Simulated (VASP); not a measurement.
# Zn2SeS (P-4m2) in VASP: single point with PBEsol

Aim: the single point of Zn2SeS with PBEsol.

Program: VASP 6.6.1. These are calculated values, not measurements. Logs are shortened: lines on timing, memory, paths and dates and some standing lists are left out, and cuts for length are marked.

## (1) The cell of the first run

It takes space group P-4m2 (No. 115, tetragonal). The conventional cell has a = 3.909 Å, b = 3.909 Å, c = 5.522 Å, α = 90.00°, β = 90.00°, γ = 90.00°. Within 3.1 Å of Zn (site symmetry 2mm) lie 2 S at 2.35 Å and 2 Se at 2.44 Å. Se (site symmetry -4m2) has 4 Zn at 2.44 Å within 3.2 Å. S (site symmetry -4m2) has 4 Zn at 2.35 Å within 3.1 Å.

## (2) Single point, PBEsol

INCAR reads:

```
ALGO     = Normal         # electronic algorithm
EDIFF    = 1E-6           # SCF threshold, eV
ENCUT    = 500            # plane-wave cutoff, eV
GGA      = PS             # functional
GGA_COMPAT= F            
ISIF     = 2              # what is computed and relaxed
ISMEAR   = 0              # smearing method
LASPH    = T              # aspherical terms in the spheres
LCHARG   = T              # write CHGCAR
LELF     = T              # ELF
LREAL    = F              # projectors in reciprocal space
LVHAR    = T            
LWAVE    = F              # write WAVECAR
NBANDS   = 26             # bands
NELM     = 120            # most SCF steps
PREC     = Accurate       # precision mode
SIGMA    = 0.01           # smearing width, eV
```

KPOINTS reads:

```
k-points
0
Gamma
  6 6 4
```

POSCAR reads:

```
Zn2SeS
1.0
    3.9092870000      0.0000000000      0.0000000000
    0.0000000000      3.9092870000      0.0000000000
    0.0000000000      0.0000000000      5.5221150000
Zn Se S
2 1 1
Direct
    0.5000000000      0.0000000000      0.7630640000
    0.0000000000      0.5000000000      0.2369360000
    0.0000000000      0.0000000000      0.5000000000
    0.5000000000      0.5000000000      0.0000000000
```

Potentials or basis: VASP PAW PBE potentials, release 64 (Zn, Se, S).

Started as:

```
> cat potpaw_PBE.64/Zn/POTCAR potpaw_PBE.64/Se/POTCAR potpaw_PBE.64/S/POTCAR > POTCAR
> mpirun -np 1 vasp_std > vasp.out
```

OUTCAR:

```text
EDIFF = 1E-6
   ENCUT = 500
   GGA = PS
   ISIF = 2
   ISMEAR = 0
   LASPH = T
   LREAL = F
   NELM = 120
   PREC = Accurate

 ion  position               nearest neighbor table
   1  0.500  0.000  0.763-   4 2.35   4 2.35   3 2.44   3 2.44
   2  0.000  0.500  0.237-   4 2.35   4 2.35   3 2.44   3 2.44
   3  0.000  0.000  0.500-   1 2.44   2 2.44   2 2.44   1 2.44
   4  0.500  0.500  0.000-   1 2.35   2 2.35   1 2.35   2 2.35

  LATTYP: Found a simple tetragonal cell.
 ALAT       =     3.9092870000
 C/A-ratio  =     1.4125632117

  Lattice vectors:

 A1 = (   3.9092870000,   0.0000000000,   0.0000000000)
 A2 = (   0.0000000000,   3.9092870000,   0.0000000000)
 A3 = (   0.0000000000,   0.0000000000,   5.5221150000)

Analysis of symmetry for initial positions (statically):
=====================================================================
 Subroutine PRICEL returns:
 Original cell was already a primitive cell.

 Routine SETGRP: Setting up the symmetry group for a
 simple tetragonal supercell.

 Subroutine GETGRP returns: Found  8 space group operations
 (whereof  8 operations were pure point group operations)
 out of a pool of 16 trial point group operations.

The static configuration has the point symmetry D_2d.

Analysis of symmetry for dynamics (positions and initial velocities):
=====================================================================
 Subroutine PRICEL returns:
 Original cell was already a primitive cell.

 Routine SETGRP: Setting up the symmetry group for a
 simple tetragonal supercell.

 Subroutine GETGRP returns: Found  8 space group operations
 (whereof  8 operations were pure point group operations)
 out of a pool of 16 trial point group operations.

The dynamic configuration has the point symmetry D_2d.

 Subroutine INISYM returns: Found  8 space group operations
 (whereof  8 operations are pure point group operations),
 and found     1 'primitive' translations

----------------------------------------------------------------------------------------

                                     Primitive cell

  volume of cell :      84.3919

  direct lattice vectors                    reciprocal lattice vectors
     3.909287000  0.000000000  0.000000000     0.255801122  0.000000000  0.000000000
     0.000000000  3.909287000  0.000000000     0.000000000  0.255801122  0.000000000
     0.000000000  0.000000000  5.522115000     0.000000000  0.000000000  0.181090035

  length of vectors
     3.909287000  3.909287000  5.522115000     0.255801122  0.255801122  0.181090035

  position of ions in fractional coordinates (direct lattice)
     0.500000000  0.000000000  0.763064000
     0.000000000  0.500000000  0.236936000
     0.000000000  0.000000000  0.500000000
     0.500000000  0.500000000  0.000000000

  ion indices of the primitive-cell ions
   primitive index   ion index
                 1           1
                 2           2
                 3           3
                 4           4

----------------------------------------------------------------------------------------

 KPOINTS: k-points

Automatic generation of k-mesh.
 Grid dimensions read from file:
 generate k-points for:    6    6    4

 Generating k-lattice:

  Cartesian coordinates                     Fractional coordinates (reciprocal lattice)
     0.042633520  0.000000000  0.000000000     0.166666667  0.000000000  0.000000000
     0.000000000  0.042633520  0.000000000     0.000000000  0.166666667  0.000000000
     0.000000000  0.000000000  0.045272509     0.000000000  0.000000000  0.250000000

  Length of vectors
     0.042633520  0.042633520  0.045272509

  Shift w.r.t. Gamma in fractional coordinates (k-lattice)
     0.000000000  0.000000000  0.000000000

 Subroutine IBZKPT returns following result:
 ===========================================

 Found     30 irreducible k-points:

 Following reciprocal coordinates:
            Coordinates               Weight
  0.000000  0.000000  0.000000      1.000000
  0.166667  0.000000  0.000000      4.000000
  0.333333  0.000000  0.000000      4.000000
  0.500000  0.000000  0.000000      2.000000
  0.166667  0.166667  0.000000      4.000000
  0.333333  0.166667  0.000000      8.000000
[... 16 lines left out ...]
  0.333333  0.000000  0.500000      4.000000
  0.500000  0.000000  0.500000      2.000000
 [... further k-points ...]
   k-points           NKPTS =     30   k-points in BZ     NKDIM =     30   number of bands    NBANDS=     26
   number of dos      NEDOS =    301   number of ions     NIONS =      4
   total plane-waves  NPLWV =  36000
   dimension x,y,z NGX =    30 NGY =   30 NGZ =   40
   dimension x,y,z NGXF=    60 NGYF=   60 NGZF=   80
   ions per type =               2   1   1
   NGX,Y,Z   is equivalent  to a cutoff of  12.76, 12.76, 12.04 a.u.
   NGXF,Y,Z  is equivalent  to a cutoff of  25.52, 25.52, 24.08 a.u.
 SYSTEM =  unknown system
   PREC   = accura    normal or accurate (medium, high low for compatibility)
   ISTART =      0    job   : 0-new  1-cont  2-samecut
   ICHARG =      2    charge: 1-file 2-atom 10-const
   ISPIN  =      1    spin polarized calculation?
   LNONCOLLINEAR =      F non collinear calculations
   LSORBIT =      F    spin-orbit coupling
   LASPH  =      T    aspherical Exc in radial PAW
   ENCUT  =  500.0 eV  36.75 Ry    6.06 a.u.   7.13  7.13 10.07*2*pi/ulx,y,z
   NELM   =    120;   NELMIN=  2; NELMDL= -5     # of ELM steps
   EDIFF  = 0.1E-05   stopping-criterion for ELM
   LREAL  =      F    real-space projection
[... 7 lines left out ...]
   TEBEG  =    0.0;   TEEND  =   0.0 temperature during run
   PSTRESS=    0.0 pullay stress
   NELECT =      36.0000    total number of electrons
   NUPDOWN=      -1.0000    fix difference up-down
   EMIN   =  10.00;   EMAX   =-10.00  energy-range for DOS
   EFERMI =   0.00;   METHOD = LEGACY
   ISMEAR =     0;   SIGMA  =   0.01  broadening in eV -4-tet -1-fermi 0-gaus
   EFERMI_NEDOS =   21; number of points for ismear=-14 and -15
   IALGO  =     38    algorithm
   IMIX   =      4    mixing-type and parameters
     AMIX     =   0.40;   BMIX     =  1.00
     AMIX_MAG =   1.60;   BMIX_MAG =  1.00
  volume/ion in A,a.u.               =      21.10       142.38
  Fermi-wavevector in a.u.,A,eV,Ry     =   1.232373  2.328847 20.663753  1.518743
  Thomas-Fermi vector in A             =   2.367146
   LORBIT       =      0    0 simple, 1 ext, 2 COOP (PROOUT), +10 PAW based schemes
   GGA     = PS    functional components
   LHFCALC =     F    Hartree Fock is set to
   AEXX    =    0.0000 exact exchange contribution
   IVDW    =     0    specifies the selected vdW correction
   LEPSILON=     F    determine dielectric tensor
   LRPA    =     F    only Hartree local field effects (RPA)
 non-spin polarized calculation
 Gauss-broadening in eV      SIGMA  =   0.01
  energy-cutoff  :      500.00
  volume of cell :       84.39
 maximum number of plane-waves:      2180
 NGX is ok and might be reduce to    30
   NGX = 15   NGY = 15   NGZ = 21

 number of electron      35.9999955 magnetization

 Free energy of the ion-electron system (eV)
  ---------------------------------------------------
  ext. energy  EPLUGINS =         0.00000000
  ---------------------------------------------------
  free energy    TOTEN  =       -14.31543173 eV

  energy without entropy =      -14.31543173  energy(sigma->0) =      -14.31543173

 E-fermi :   1.8772     XC(G=0):  -9.7108

 val. band max:        1.8339274002   @ k =   0.0000   0.0000   0.0000
 cond. band min:       3.3248445985   @ k =   0.0000   0.0000   0.0000
 fundamental gap:      1.4909171982
 Fermi energy:         1.8772405134

 k-point     1 :       0.0000    0.0000    0.0000
  band No.  band energies     occupation
      1     -11.4666      2.00000
      2     -10.2898      2.00000
      3      -4.7447      2.00000
      4      -4.7117      2.00000
      5      -4.7117      2.00000
      6      -4.6717      2.00000
[... 18 lines left out ...]
     25      12.4032      0.00000
     26      12.5534      0.00000

 k-point     2 :       0.1667    0.0000    0.0000
  band No.  band energies     occupation
      1     -11.3354      2.00000
      2     -10.2926      2.00000
      3      -4.7127      2.00000
      4      -4.6951      2.00000
      5      -4.6942      2.00000
      6      -4.6389      2.00000
[... 18 lines left out ...]
     25      11.5048      0.00000
     26      11.8062      0.00000

 k-point     3 :       0.3333    0.0000    0.0000
  band No.  band energies     occupation
      1     -10.9968      2.00000
      2     -10.3640      2.00000
      3      -4.6626      2.00000
      4      -4.6507      2.00000
      5      -4.6238      2.00000
      6      -4.6000      2.00000
[... 18 lines left out ...]
     25      10.3408      0.00000
     26      10.4296      0.00000

 k-point     4 :       0.5000    0.0000    0.0000
  band No.  band energies     occupation
      1     -10.6215      2.00000
      2     -10.6003      2.00000
      3      -4.6166      2.00000
      4      -4.5948      2.00000
      5      -4.5921      2.00000
      6      -4.5240      2.00000
[... 18 lines left out ...]
     25       9.2249      0.00000
     26       9.3983      0.00000
[... 496 lines left out ...]
      1     -10.8554      2.00000
      2     -10.8460      2.00000
      3      -4.7111      2.00000
      4      -4.6621      2.00000
      5      -4.6257      2.00000
      6      -4.6075      2.00000
[... 18 lines left out ...]
     25       9.4598      0.00000
     26       9.6287      0.00000

 k-point    23 :       0.3333    0.0000    0.5000
  band No.  band energies     occupation
      1     -10.6889      2.00000
      2     -10.6687      2.00000
      3      -4.6384      2.00000
      4      -4.6188      2.00000
      5      -4.6159      2.00000
      6      -4.5605      2.00000
[... 18 lines left out ...]
     25       9.4333      0.00000
     26      10.1958      0.00000

 k-point    24 :       0.5000    0.0000    0.5000
  band No.  band energies     occupation
      1     -10.5996      2.00000
      2     -10.5732      2.00000
      3      -4.6453      2.00000
      4      -4.6078      2.00000
      5      -4.5997      2.00000
      6      -4.5690      2.00000
[... 18 lines left out ...]
     25       9.9900      0.00000
     26      10.7239      0.00000

 [... further k-points ...]

------------------------ aborting loop because EDIFF is reached ----------------------------------------

  FORCE on cell =-STRESS in cart. coord.  units (eV):
  Direction    XX          YY          ZZ          XY          YZ          ZX
  --------------------------------------------------------------------------------------
  -------------------------------------------------------------------------------------
  Total       -0.5102391     -0.5102391     -0.5101779      0.0000000      0.0000000     -0.0000000
  in kB       -9.6868764     -9.6868764     -9.6857142      0.0000000      0.0000000     -0.0000000
  external PRESSURE =      -9.6864890 kB  Pullay stress =       0.0000000 kB

 VOLUME and BASIS-vectors are now :
 -----------------------------------------------------------------------------
  energy-cutoff  :      500.00
  volume of cell :       84.39
      direct lattice vectors                 reciprocal lattice vectors
     3.909287000  0.000000000  0.000000000     0.255801122  0.000000000  0.000000000
     0.000000000  3.909287000  0.000000000     0.000000000  0.255801122  0.000000000
     0.000000000  0.000000000  5.522115000     0.000000000  0.000000000  0.181090035

 POSITION                                       TOTAL-FORCE (eV/Angst)
 -----------------------------------------------------------------------------------
      1.95464      0.00000      4.21373        -0.000000     -0.000000      0.010405
      0.00000      1.95464      1.30839         0.000000     -0.000000     -0.010405
      0.00000      0.00000      2.76106         0.000000     -0.000000      0.000000
      1.95464      1.95464      0.00000         0.000000      0.000000      0.000000
 -----------------------------------------------------------------------------------
    total drift:                                0.000000      0.000000     -0.000000

  FREE ENERGIE OF THE ION-ELECTRON SYSTEM (eV)
  ---------------------------------------------------
  free  energy   TOTEN  =       -14.3154317337 eV

  energy  without entropy=      -14.3154317337  energy(sigma->0) =      -14.31543173
```

Wall time 58 s (1 thread of Intel Xeon 8481C, shared host); peak memory 0.22 GiB.

Results:

```
Free energy            : -14.3154 eV
Pressure               : -1.0 GPa
Largest force          : 0.010 eV/Å
Band gap on the k mesh : 1.49 eV
```

Forces in eV/Å, atoms in the order of the input:
```
Zn   0.000  0.000  0.010
Zn   0.000  0.000 -0.010
Se   0.000  0.000  0.000
S    0.000  0.000  0.000
```

Levels at points of the mesh, in eV from the valence-band top:
```tsv
k point	band 14	band 15	band 16	band 17	band 18	band 19	band 20	band 21	band 22	band 23
(0.00, 0.00, 0.00)	-2.35	-2.35	-0.06	0.00	0.00	1.49	3.01	3.58	5.97	5.97
(0.50, 0.00, 0.00)	-4.08	-2.66	-2.60	-1.33	-0.62	4.12	4.58	5.99	6.44	6.97
(0.50, 0.50, 0.00)	-4.79	-2.51	-2.28	-2.28	-2.08	2.74	3.20	3.62	3.62	10.31
(0.00, 0.00, 0.50)	-2.81	-1.66	-1.66	-0.98	-0.98	3.85	3.89	4.24	4.39	8.14
(0.50, 0.00, 0.50)	-5.28	-1.30	-0.98	-0.89	-0.56	2.64	2.89	6.36	6.39	6.62
(0.50, 0.50, 0.50)	-4.77	-2.93	-2.84	-2.84	-2.74	5.36	5.48	5.69	5.69	7.26
```

Caveat: the PAW data sets were made with another functional, which shifts forces and pressure a little.
